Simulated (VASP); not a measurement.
# HfBe5 (P6/mmm) in VASP: single point with r2SCAN

Aim: the single point of HfBe5 with r2SCAN.

Everything below comes from runs of VASP 6.6.1. Logs are shortened: lines on timing, memory, paths and dates and some standing lists are left out, and cuts for length are marked.

**1. The cell of the first run**

It takes space group P6/mmm (No. 191, hexagonal). The conventional cell has a = 4.519 Å, b = 4.519 Å, c = 3.436 Å, α = 90.00°, β = 90.00°, γ = 120.00°. Hf (site symmetry 6/mmm) has 18 Be at 2.61 to 2.84 Å within 3.4 Å. Be (site symmetry -6m2) has 9 Be at 2.16 to 2.61 Å and 3 Hf at 2.61 Å within 2.9 Å. Within 2.9 Å of Be (site symmetry mmm) lie 8 Be at 2.16 to 2.26 Å and 4 Hf at 2.84 Å.

**2. Single point, r2SCAN**

File POSCAR:

```
HfBe5
1.0
    4.5191928476      0.0000000000      0.0000000000
   -2.2595964238      3.9137358106      0.0000000000
    0.0000000000      0.0000000000      3.4360179355
Hf Be
1 5
Direct
    0.0000000000      0.0000000000      0.0000000000
    0.3333333333      0.6666666667      0.0000000000
    0.6666666667      0.3333333333      0.0000000000
    0.5000000000      0.0000000000      0.5000000000
    0.5000000000      0.5000000000      0.5000000000
    1.0000000000      0.5000000000      0.5000000000
```

File INCAR.step1:

```
SYSTEM = HfBe5
PREC = Accurate
ENCUT = 520
ISMEAR = -1
SIGMA = 0.1
LREAL = .False.
LASPH = .True.
NELM = 100
NBANDS = 19
GGA = PE
ALGO = Normal
EDIFF = 1E-4
LWAVE = .True.
LCHARG = .False.
```

File INCAR.step2:

```
SYSTEM = HfBe5
PREC = Accurate
ENCUT = 520
EDIFF = 1E-6
ISMEAR = -1
SIGMA = 0.1
LREAL = .False.
LASPH = .True.
NELM = 100
ALGO = Normal
ISIF = 2
LWAVE = .False.
LCHARG = .False.
METAGGA = R2SCAN
LMIXTAU = .True.
NBANDS = 19
ISTART = 1
```

File KPOINTS:

```
regular mesh
0
Gamma
  11 11 12
  0 0 0
```

Potentials or basis: VASP PAW PBE potentials, release 64 (Hf_pv, Be).

On the command line:

```sh
> cat potpaw_PBE.64/Hf_pv/POTCAR potpaw_PBE.64/Be/POTCAR > POTCAR
> cp INCAR.step1 INCAR
> mpirun -np 1 vasp_std > vasp.out
> cp INCAR.step2 INCAR
> mpirun -np 1 vasp_std > vasp.out
```

OUTCAR:

```text
SYSTEM = HfBe5
   PREC = Accurate
   ENCUT = 520
   EDIFF = 1E-6
   ISMEAR = -1
   LREAL = .False.
   LASPH = .True.
   NELM = 100
   ISIF = 2
   METAGGA = R2SCAN
   ISTART = 1

 ion  position               nearest neighbor table
   1  0.000  0.000  0.000-   2 2.61   3 2.61   2 2.61   3 2.61   3 2.61   2 2.61   5 2.84   6 2.84
                             5 2.84   6 2.84   6 2.84   6 2.84   5 2.84   5 2.84   4 2.84   4 2.84
   2  0.333  0.667  0.000-   4 2.16   4 2.16   6 2.16   6 2.16   5 2.16   5 2.16   1 2.61   1 2.61
                             1 2.61
   3  0.667  0.333  0.000-   4 2.16   4 2.16   6 2.16   6 2.16   5 2.16   5 2.16   1 2.61   1 2.61
                             1 2.61
   4  0.500  0.000  0.500-   2 2.16   3 2.16   2 2.16   3 2.16   5 2.26   6 2.26   5 2.26   6 2.26
                             1 2.84   1 2.84   1 2.84   1 2.84
   5  0.500  0.500  0.500-   2 2.16   3 2.16   2 2.16   3 2.16   4 2.26   4 2.26   6 2.26   6 2.26
                             1 2.84   1 2.84   1 2.84   1 2.84
   6  0.000  0.500  0.500-   2 2.16   3 2.16   2 2.16   3 2.16   4 2.26   4 2.26   5 2.26   5 2.26
                             1 2.84   1 2.84   1 2.84   1 2.84

  LATTYP: Found a hexagonal cell.
 ALAT       =     4.5191928476
 C/A-ratio  =     0.7603167316

  Lattice vectors:

 A1 = (   4.5191928476,   0.0000000000,   0.0000000000)
 A2 = (  -2.2595964238,   3.9137358106,   0.0000000000)
 A3 = (   0.0000000000,   0.0000000000,   3.4360179355)

Analysis of symmetry for initial positions (statically):
=====================================================================
 Subroutine PRICEL returns:
 Original cell was already a primitive cell.

 Routine SETGRP: Setting up the symmetry group for a
 hexagonal supercell.

 Subroutine GETGRP returns: Found 24 space group operations
 (whereof 24 operations were pure point group operations)
 out of a pool of 24 trial point group operations.

The static configuration has the point symmetry D_6h.

Analysis of symmetry for dynamics (positions and initial velocities):
=====================================================================
 Subroutine PRICEL returns:
 Original cell was already a primitive cell.

 Routine SETGRP: Setting up the symmetry group for a
 hexagonal supercell.

 Subroutine GETGRP returns: Found 24 space group operations
 (whereof 24 operations were pure point group operations)
 out of a pool of 24 trial point group operations.

[... 109 lines left out ...]
   LREAL  =      F    real-space projection
   EDIFFG = 0.1E-04   stopping-criterion for IOM
   NSW    =      0    number of steps for IOM
   IBRION =     -1    ionic relax: 0-MD 1-quasi-New 2-CG
   NFREE  =      0    steps in history (QN), initial steepest desc. (CG)
   ISIF   =      2    stress and relaxation
   ISYM   =      2    0-nonsym 1-usesym 2-fastsym
   POTIM  = 0.5000    time-step for ionic-motion
   TEBEG  =    0.0;   TEEND  =   0.0 temperature during run
   PSTRESS=    0.0 pullay stress
   NELECT =      20.0000    total number of electrons
   NUPDOWN=      -1.0000    fix difference up-down
   EMIN   =  10.00;   EMAX   =-10.00  energy-range for DOS
   EFERMI =   0.00;   METHOD = LEGACY
   ISMEAR =    -1;   SIGMA  =   0.10  broadening in eV -4-tet -1-fermi 0-gaus
   EFERMI_NEDOS =   21; number of points for ismear=-14 and -15
   IALGO  =     38    algorithm
   IMIX   =      4    mixing-type and parameters
     AMIX     =   0.40;   BMIX     =  1.00
     AMIX_MAG =   1.60;   BMIX_MAG =  1.00
  volume/ion in A,a.u.               =      10.13        68.35
  Fermi-wavevector in a.u.,A,eV,Ry     =   1.130270  2.135901 17.381585  1.277510
  Thomas-Fermi vector in A             =   2.266966
   LORBIT       =      0    0 simple, 1 ext, 2 COOP (PROOUT), +10 PAW based schemes
   METAGGA = R2SCAN    functional components
   LHFCALC =     F    Hartree Fock is set to
   AEXX    =    0.0000 exact exchange contribution
   IVDW    =     0    specifies the selected vdW correction
   LEPSILON=     F    determine dielectric tensor
   LRPA    =     F    only Hartree local field effects (RPA)
 non-spin polarized calculation
  energy-cutoff  :      520.00
  volume of cell :       60.77
 maximum number of plane-waves:      1668
 NGX is ok and might be reduce to    36
   NGX = 17   NGY = 17   NGZ = 13

 number of electron      19.9999999 magnetization

 Free energy of the ion-electron system (eV)
  ---------------------------------------------------
  ext. energy  EPLUGINS =         0.00000000
  ---------------------------------------------------
  free energy    TOTEN  =       -68.37897291 eV

  energy without entropy =      -68.33597199  energy(sigma->0) =      -68.35747245

 E-fermi :   5.6602     XC(G=0): -11.6624

 val. band max:        5.6499965514   @ k =   0.2727   0.1818   0.0000
 cond. band min:       5.6644268669   @ k =   0.4545   0.0000   0.0000
 fundamental gap:      0.0144303156
 Fermi energy:         5.6602252432

 k-point     1 :       0.0000    0.0000    0.0000
  band No.  band energies     occupation
      1     -25.7998      2.00000
      2     -25.7998      2.00000
      3     -25.5807      2.00000
      4      -4.5795      2.00000
      5       1.9595      2.00000
      6       1.9839      2.00000
[... 505 lines left out ...]
      6       1.7713      2.00000
[... 11 lines left out ...]
     18      13.5650      0.00000
     19      14.4736      0.00000

 [... further k-points ...]

------------------------ aborting loop because EDIFF is reached ----------------------------------------

  FORCE on cell =-STRESS in cart. coord.  units (eV):
  Direction    XX          YY          ZZ          XY          YZ          ZX
  --------------------------------------------------------------------------------------
  -------------------------------------------------------------------------------------
  Total       -0.0415452     -0.0415452     -0.0223655      0.0000000      0.0000000      0.0000000
  in kB       -1.0952768     -1.0952768     -0.5896312      0.0000000      0.0000000      0.0000000
  external PRESSURE =      -0.9267283 kB  Pullay stress =       0.0000000 kB

 VOLUME and BASIS-vectors are now :
 -----------------------------------------------------------------------------
  energy-cutoff  :      520.00
  volume of cell :       60.77
      direct lattice vectors                 reciprocal lattice vectors
     4.519192848  0.000000000  0.000000000     0.221278453  0.127755174  0.000000000
    -2.259596424  3.913735811  0.000000000     0.000000000  0.255510348  0.000000000
     0.000000000  0.000000000  3.436017935     0.000000000  0.000000000  0.291034569

 POSITION                                       TOTAL-FORCE (eV/Angst)
 -----------------------------------------------------------------------------------
      0.00000      0.00000      0.00000        -0.000000      0.000000      0.000000
     -0.00000      2.60916      0.00000         0.000000      0.000000     -0.000000
      2.25960      1.30458      0.00000         0.000000      0.000000      0.000000
      2.25960      0.00000      1.71801        -0.000000      0.000000      0.000000
      1.12980      1.95687      1.71801        -0.000000      0.000000      0.000000
     -1.12980      1.95687      1.71801        -0.000000      0.000000      0.000000
 -----------------------------------------------------------------------------------
    total drift:                               -0.000000     -0.000000     -0.000000

  FREE ENERGIE OF THE ION-ELECTRON SYSTEM (eV)
  ---------------------------------------------------
  free  energy   TOTEN  =       -68.3789729150 eV

  energy  without entropy=      -68.3359719935  energy(sigma->0) =      -68.35747245
```

Run time: 14 min. Hardware: 1 thread of Oxide Virtual Turin-like, shared host; peak memory 0.24 GiB.

What came out:

```yaml
Free_energy: -68.3790 eV
Pressure: -0.1 GPa
Band_gap_on_the_k_mesh: zero (band 10 reaches 5.88 eV, above the bottom of band 11 at 4.67 eV)
```

Levels at points of the mesh, in eV from the Fermi level:
| k point | band 7 | band 8 | band 9 | band 10 | band 11 | band 12 | band 13 | band 14 |
| --- | --- | --- | --- | --- | --- | --- | --- | --- |
| (0.00, 0.00, 0.00) | -3.68 | -1.51 | -1.13 | -0.99 | -0.99 | 3.11 | 3.11 | 4.91 |
| (0.00, 0.00, 0.50) | -3.13 | -3.13 | -2.05 | -2.05 | 3.38 | 3.77 | 3.77 | 4.21 |

Caveat: the PAW data sets were made with another functional, which shifts forces and pressure a little; spin-orbit coupling is left out, which moves the levels of the heavy elements.
